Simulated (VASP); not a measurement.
**VASP inputs for YHSe (strained database structure)**

INCAR

```
METAGGA = R2SCAN
NELM = 120
LCHARG = .FALSE.
PREC = Accurate
ENCUT = 520
SIGMA = 0.01
NBANDS = 16
ISMEAR = 0
LASPH = .TRUE.
LREAL = .FALSE.
ALGO = Normal
IBRION = -1
EDIFF = 1E-7
ISIF = 2
LWAVE = .FALSE.
NSW = 0
```

KPOINTS

```
KPOINTS created by Atomic Simulation Environment
0
Gamma
12 12 6
0 0 0
```

KPOINTS_OPT

```
special points
6
Reciprocal
0.0000000000 0.0000000000 0.0000000000 1
0.5000000000 0.0000000000 0.0000000000 1
0.3333333333 0.3333333333 0.0000000000 1
0.0000000000 0.0000000000 0.5000000000 1
0.5000000000 0.0000000000 0.5000000000 1
0.3333333333 0.3333333333 0.5000000000 1
```

POSCAR

```
Y  H  Se
 1.0000000000000000
     3.8389301558133062    0.0000000000000000    0.0000000000000000
    -1.9194650779066531    3.3246110382884764    0.0000000000000000
     0.0000000000000000    0.0000000000000000    3.7812028514999998
 Y   H   Se
   1   1   1
Cartesian
  0.0000000000000000  0.0000000000000000  0.0000000000000000
 -0.0000000000000000  2.2164073588589837  0.0000000000000000
  1.9194650779066527  1.1082036794294918  1.8906014257500003
```

VASP ran with the recommended PBE PAW datasets (18 valence electrons in the cell).

Question: What does this run give?

Answer: gap between bands v and c 1.69 eV; least direct gap 2.25 eV; pressure 3.3 GPa.

Band v is the last that the valence electrons fill when counted band by band, and c is the next. Levels in eV from the top of v:

```
point    v−1      v     c   c+1
    Γ  -1.78  -1.54  1.69  4.46
    M  -2.10  -1.65  3.29  3.94
    K  -2.29  -0.70  2.73  3.42
    A  -1.38   0.00  2.25  2.25
    L  -3.27  -2.55  4.28  5.38
    H  -3.13  -2.57  4.60  5.03
```

Run time: the r2SCAN single point behind this (3 atoms in its input) took 3 min of wall time on one MPI rank of Intel Xeon Platinum 8488C. Command: `mpirun -np 1 vasp_std`. The host was shared with other jobs, which can slow a run.
